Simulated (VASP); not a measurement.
# BeB2 (P6/mmm) in VASP: single point with r2SCAN

Aim: the single point of BeB2 with r2SCAN.

Everything below comes from runs of VASP 6.6.1. Logs are shortened: lines on timing, memory, paths and dates and some standing lists are left out, and cuts for length are marked.

**1. The cell of the first run**

Symmetry: P6/mmm, No. 191, hexagonal system. The conventional cell has a = 2.970 Å, b = 2.970 Å, c = 2.800 Å, α = 90.00°, β = 90.00°, γ = 120.00°. Within 3.0 Å of Be (site symmetry 6/mmm) lie 12 B at 2.21 Å and 8 Be at 2.80 to 2.97 Å. Within 2.3 Å of B (site symmetry -6m2) lie 3 B at 1.71 Å and 6 Be at 2.21 Å.

**2. Single point, r2SCAN**

POSCAR reads:

```
BeB2
1.0
    2.9698277274      0.0000000000      0.0000000000
   -1.4849138637      2.5719462921      0.0000000000
    0.0000000000      0.0000000000      2.8000852286
Be B
1 2
Direct
    0.0000000000      0.0000000000      0.0000000000
    0.3333333333      0.6666666667      0.5000000000
    0.6666666667      0.3333333333      0.5000000000
```

INCAR.step1 reads:

```
ALGO = Normal ; EDIFF = 1E-5
ENCUT = 660 ; GGA = PE
GGA_COMPAT = False ; ISMEAR = 1
LASPH = True ; LCHARG = False
LREAL = False ; LWAVE = True
NBANDS = 11 ; NELM = 120
PREC = Accurate ; SIGMA = 0.1
```

INCAR.step2 reads:

```
ALGO = Normal ; EDIFF = 1E-6
ENCUT = 660 ; GGA_COMPAT = False
ISIF = 2 ; ISMEAR = 1
ISTART = 1 ; LASPH = True
LCHARG = True ; LELF = True
LMIXTAU = True ; LREAL = False
LVHAR = True ; LWAVE = False
METAGGA = R2SCAN ; NBANDS = 11
NELM = 120 ; PREC = Accurate
SIGMA = 0.1
```

KPOINTS reads:

```
k-points
0
Gamma
  9 9 8
```

Potentials or basis: VASP PAW PBE potentials, release 64 (Be, B).

Command:

```console
$ cat potpaw_PBE.64/Be/POTCAR potpaw_PBE.64/B/POTCAR > POTCAR
$ cp INCAR.step1 INCAR
$ mpirun -np 1 vasp_std > vasp.out
$ cp INCAR.step2 INCAR
$ mpirun -np 1 vasp_std > vasp.out
```

OUTCAR:

```text
EDIFF = 1E-6
   ENCUT = 660
   ISIF = 2
   ISMEAR = 1
   ISTART = 1
   LASPH = True
   LREAL = False
   METAGGA = R2SCAN
   NELM = 120
   PREC = Accurate

 ion  position               nearest neighbor table
   1  0.000  0.000  0.000-   2 2.21   3 2.21   2 2.21   3 2.21   3 2.21   3 2.21   2 2.21   2 2.21
                             3 2.21   3 2.21   2 2.21   2 2.21
   2  0.333  0.667  0.500-   3 1.71   3 1.71   3 1.71   1 2.21   1 2.21   1 2.21   1 2.21   1 2.21
                             1 2.21
   3  0.667  0.333  0.500-   2 1.71   2 1.71   2 1.71   1 2.21   1 2.21   1 2.21   1 2.21   1 2.21
                             1 2.21

  LATTYP: Found a hexagonal cell.
 ALAT       =     2.9698277274
 C/A-ratio  =     0.9428443282

  Lattice vectors:

 A1 = (   2.9698277274,   0.0000000000,   0.0000000000)
 A2 = (  -1.4849138637,   2.5719462921,   0.0000000000)
 A3 = (   0.0000000000,   0.0000000000,   2.8000852286)

Analysis of symmetry for initial positions (statically):
=====================================================================
 Subroutine PRICEL returns:
 Original cell was already a primitive cell.

 Routine SETGRP: Setting up the symmetry group for a
 hexagonal supercell.

 Subroutine GETGRP returns: Found 24 space group operations
 (whereof 24 operations were pure point group operations)
 out of a pool of 24 trial point group operations.

The static configuration has the point symmetry D_6h.

Analysis of symmetry for dynamics (positions and initial velocities):
=====================================================================
 Subroutine PRICEL returns:
 Original cell was already a primitive cell.

 Routine SETGRP: Setting up the symmetry group for a
 hexagonal supercell.

 Subroutine GETGRP returns: Found 24 space group operations
 (whereof 24 operations were pure point group operations)
 out of a pool of 24 trial point group operations.

The dynamic configuration has the point symmetry D_6h.

 Subroutine INISYM returns: Found 24 space group operations
 (whereof 24 operations are pure point group operations),
 and found     1 'primitive' translations

----------------------------------------------------------------------------------------

                                     Primitive cell

  volume of cell :      21.3877

  direct lattice vectors                    reciprocal lattice vectors
     2.969827727  0.000000000  0.000000000     0.336719868  0.194405304  0.000000000
    -1.484913864  2.571946292  0.000000000     0.000000000  0.388810607  0.000000000
     0.000000000  0.000000000  2.800085229     0.000000000  0.000000000  0.357131986

  length of vectors
     2.969827727  2.969827758  2.800085229     0.388810611  0.388810607  0.357131986

  position of ions in fractional coordinates (direct lattice)
     0.000000000  0.000000000  0.000000000
     0.333333333  0.666666667  0.500000000
     0.666666667  0.333333333  0.500000000

  ion indices of the primitive-cell ions
   primitive index   ion index
                 1           1
                 2           2
                 3           3

----------------------------------------------------------------------------------------

 KPOINTS: k-points

Automatic generation of k-mesh.
 Grid dimensions read from file:
 generate k-points for:    9    9    8

 Generating k-lattice:

  Cartesian coordinates                     Fractional coordinates (reciprocal lattice)
     0.037413319  0.021600589  0.000000000     0.111111111  0.000000000  0.000000000
     0.000000000  0.043201179  0.000000000     0.000000000  0.111111111  0.000000000
     0.000000000  0.000000000  0.044641498     0.000000000  0.000000000  0.125000000

  Length of vectors
     0.043201179  0.043201179  0.044641498

  Shift w.r.t. Gamma in fractional coordinates (k-lattice)
     0.000000000  0.000000000  0.000000000

 Subroutine IBZKPT returns following result:
 ===========================================

 Found     60 irreducible k-points:

 Following reciprocal coordinates:
            Coordinates               Weight
  0.000000  0.000000  0.000000      1.000000
  0.111111  0.000000  0.000000      6.000000
  0.222222  0.000000  0.000000      6.000000
  0.333333  0.000000  0.000000      6.000000
  0.444444  0.000000  0.000000      6.000000
  0.111111  0.111111  0.000000      6.000000
[... 16 lines left out ...]
  0.333333  0.222222  0.125000     24.000000
  0.333333  0.333333  0.125000      4.000000
 [... further k-points ...]
   k-points           NKPTS =     60   k-points in BZ     NKDIM =     60   number of bands    NBANDS=     11
   number of dos      NEDOS =    301   number of ions     NIONS =      3
   total plane-waves  NPLWV =  18816
   dimension x,y,z NGX =    28 NGY =   28 NGZ =   24
   dimension x,y,z NGXF=    56 NGYF=   56 NGZF=   48
   ions per type =               1   2
   NGX,Y,Z   is equivalent  to a cutoff of  15.67, 15.67, 14.25 a.u.
   NGXF,Y,Z  is equivalent  to a cutoff of  31.35, 31.35, 28.50 a.u.
 SYSTEM =  unknown system
   PREC   = accura    normal or accurate (medium, high low for compatibility)
   ISTART =      1    job   : 0-new  1-cont  2-samecut
   ICHARG =      0    charge: 1-file 2-atom 10-const
   ISPIN  =      1    spin polarized calculation?
   LNONCOLLINEAR =      F non collinear calculations
   LSORBIT =      F    spin-orbit coupling
   LASPH  =      T    aspherical Exc in radial PAW
   ENCUT  =  660.0 eV  48.51 Ry    6.96 a.u.   6.22  6.22  5.87*2*pi/ulx,y,z
   NELM   =    120;   NELMIN=  2; NELMDL=  0     # of ELM steps
   EDIFF  = 0.1E-05   stopping-criterion for ELM
   LREAL  =      F    real-space projection
   EDIFFG = 0.1E-04   stopping-criterion for IOM
   NSW    =      0    number of steps for IOM
   IBRION =     -1    ionic relax: 0-MD 1-quasi-New 2-CG
   NFREE  =      0    steps in history (QN), initial steepest desc. (CG)
   ISIF   =      2    stress and relaxation
   ISYM   =      2    0-nonsym 1-usesym 2-fastsym
   POTIM  = 0.5000    time-step for ionic-motion
   TEBEG  =    0.0;   TEEND  =   0.0 temperature during run
   PSTRESS=    0.0 pullay stress
   NELECT =       8.0000    total number of electrons
   NUPDOWN=      -1.0000    fix difference up-down
   EMIN   =  10.00;   EMAX   =-10.00  energy-range for DOS
   EFERMI =   0.00;   METHOD = LEGACY
   ISMEAR =     1;   SIGMA  =   0.10  broadening in eV -4-tet -1-fermi 0-gaus
   EFERMI_NEDOS =   21; number of points for ismear=-14 and -15
   IALGO  =     38    algorithm
   IMIX   =      4    mixing-type and parameters
     AMIX     =   0.40;   BMIX     =  1.00
     AMIX_MAG =   1.60;   BMIX_MAG =  1.00
  volume/ion in A,a.u.               =       7.13        48.11
  Fermi-wavevector in a.u.,A,eV,Ry     =   1.179551  2.229028 18.930335  1.391340
  Thomas-Fermi vector in A             =   2.315860
   LORBIT       =      0    0 simple, 1 ext, 2 COOP (PROOUT), +10 PAW based schemes
   METAGGA = R2SCAN    functional components
   LHFCALC =     F    Hartree Fock is set to
   AEXX    =    0.0000 exact exchange contribution
   IVDW    =     0    specifies the selected vdW correction
   LEPSILON=     F    determine dielectric tensor
   LRPA    =     F    only Hartree local field effects (RPA)
 non-spin polarized calculation
 Methfessel and Paxton  Order N= 1 SIGMA  =   0.10
  energy-cutoff  :      660.00
  volume of cell :       21.39
 maximum number of plane-waves:       851
 NGX is ok and might be reduce to    28
   NGX = 13   NGY = 13   NGZ = 11

 number of electron       8.0000000 magnetization

 Free energy of the ion-electron system (eV)
  ---------------------------------------------------
  ext. energy  EPLUGINS =         0.00000000
  ---------------------------------------------------
  free energy    TOTEN  =       -18.55162724 eV

  energy without entropy =      -18.55085278  energy(sigma->0) =      -18.55136909

 E-fermi :   7.2610     XC(G=0): -12.3453

 val. band max:        7.2599803227   @ k =   0.3333   0.0000   0.5000
 cond. band min:       7.4051228594   @ k =   0.2222   0.1111   0.0000
 fundamental gap:      0.1451425367
 Fermi energy:         7.2610167364

 k-point     1 :       0.0000    0.0000    0.0000
  band No.  band energies     occupation
      1      -8.4016      2.00000
      2       5.5036      2.00000
      3       6.6818      2.00000
      4       6.6818      2.00000
      5      10.4870      0.00000
      6      10.4870      0.00000
      7      13.7944      0.00000
      8      16.2310      0.00000
      9      20.2260      0.00000
     10      20.5501      0.00000
     11      23.9051      0.00000

 k-point     2 :       0.1111    0.0000    0.0000
  band No.  band energies     occupation
      1      -8.1733      2.00000
      2       5.1571      2.00000
      3       5.7511      2.00000
      4       5.7781      2.00000
      5      10.8543      0.00000
      6      11.8798      0.00000
      7      14.1740      0.00000
      8      16.7945      0.00000
      9      19.8031      0.00000
     10      21.0227      0.00000
     11      23.0108      0.00000

 k-point     3 :       0.2222    0.0000    0.0000
  band No.  band energies     occupation
      1      -7.4899      2.00000
      2       2.4457      2.00000
      3       4.3870      2.00000
      4       6.5964      2.00000
      5      10.9484      0.00000
      6      14.5540      0.00000
      7      14.7877      0.00000
      8      17.7905      0.00000
      9      17.9660      0.00000
     10      21.3441      0.00000
     11      22.5852      0.00000
[... 267 lines left out ...]
 k-point    23 :       0.3333    0.2222    0.1250
  band No.  band energies     occupation
      1      -3.9331      2.00000
      2      -1.8459      2.00000
      3       0.1929      2.00000
      4       8.5866     -0.00000
      5      11.0275      0.00000
      6      14.4687      0.00000
      7      15.4567      0.00000
      8      18.1019      0.00000
      9      18.4612      0.00000
     10      19.4783      0.00000
     11      21.6637      0.00000

 k-point    24 :       0.3333    0.3333    0.1250
  band No.  band energies     occupation
      1      -2.4778      2.00000
      2      -2.4778      2.00000
      3      -1.1842      2.00000
      4       9.9973      0.00000
      5       9.9973      0.00000
      6      13.7359      0.00000
      7      17.3969      0.00000
      8      18.4473      0.00000
      9      18.4473      0.00000
     10      19.6237      0.00000
     11      19.6237      0.00000

 [... further k-points ...]

------------------------ aborting loop because EDIFF is reached ----------------------------------------

  FORCE on cell =-STRESS in cart. coord.  units (eV):
  Direction    XX          YY          ZZ          XY          YZ          ZX
  --------------------------------------------------------------------------------------
  -------------------------------------------------------------------------------------
  Total       -1.2896805     -1.2896806      1.0076823      0.0000000      0.0000000      0.0000000
  in kB      -96.6113890    -96.6113917     75.4865931      0.0000000      0.0000000      0.0000000
  external PRESSURE =     -39.2453959 kB  Pullay stress =       0.0000000 kB

 VOLUME and BASIS-vectors are now :
 -----------------------------------------------------------------------------
  energy-cutoff  :      660.00
  volume of cell :       21.39
      direct lattice vectors                 reciprocal lattice vectors
     2.969827727  0.000000000  0.000000000     0.336719868  0.194405304  0.000000000
    -1.484913864  2.571946292  0.000000000     0.000000000  0.388810607  0.000000000
     0.000000000  0.000000000  2.800085229     0.000000000  0.000000000  0.357131986

 POSITION                                       TOTAL-FORCE (eV/Angst)
 -----------------------------------------------------------------------------------
      0.00000      0.00000      0.00000        -0.000000      0.000000      0.000000
     -0.00000      1.71463      1.40004         0.000000      0.000000     -0.000000
      1.48491      0.85732      1.40004        -0.000000     -0.000000      0.000000
 -----------------------------------------------------------------------------------
    total drift:                                0.000000      0.000000     -0.000000

  FREE ENERGIE OF THE ION-ELECTRON SYSTEM (eV)
  ---------------------------------------------------
  free  energy   TOTEN  =       -18.5516272377 eV

  energy  without entropy=      -18.5508527800  energy(sigma->0) =      -18.55136909
```

Run time: 66 s. Hardware: 1 thread of Intel Xeon 8481C, shared host; peak memory 0.16 GiB.

What came out:

```yaml
Free_energy: -18.5516 eV
Pressure: -3.9 GPa
Band_gap_on_the_k_mesh: zero (bands 4 and 5 overlap by 8.93 eV)
```

Levels at points of the mesh, in eV from the Fermi level:
```csv
k point,band 2,band 3,band 4,band 5,band 6,band 7
"(0.00, 0.00, 0.00)",-1.76,-0.58,-0.58,3.23,3.23,6.53
"(0.00, 0.00, 0.50)",-9.67,0.51,0.51,7.15,7.15,8.48
```

Caveat: the stress differs along the axes, from -10 to 8 GPa; the PAW data sets were made with another functional, which shifts forces and pressure a little.

The gap in the log of VASP goes by the Fermi energy; the results here count the filled bands.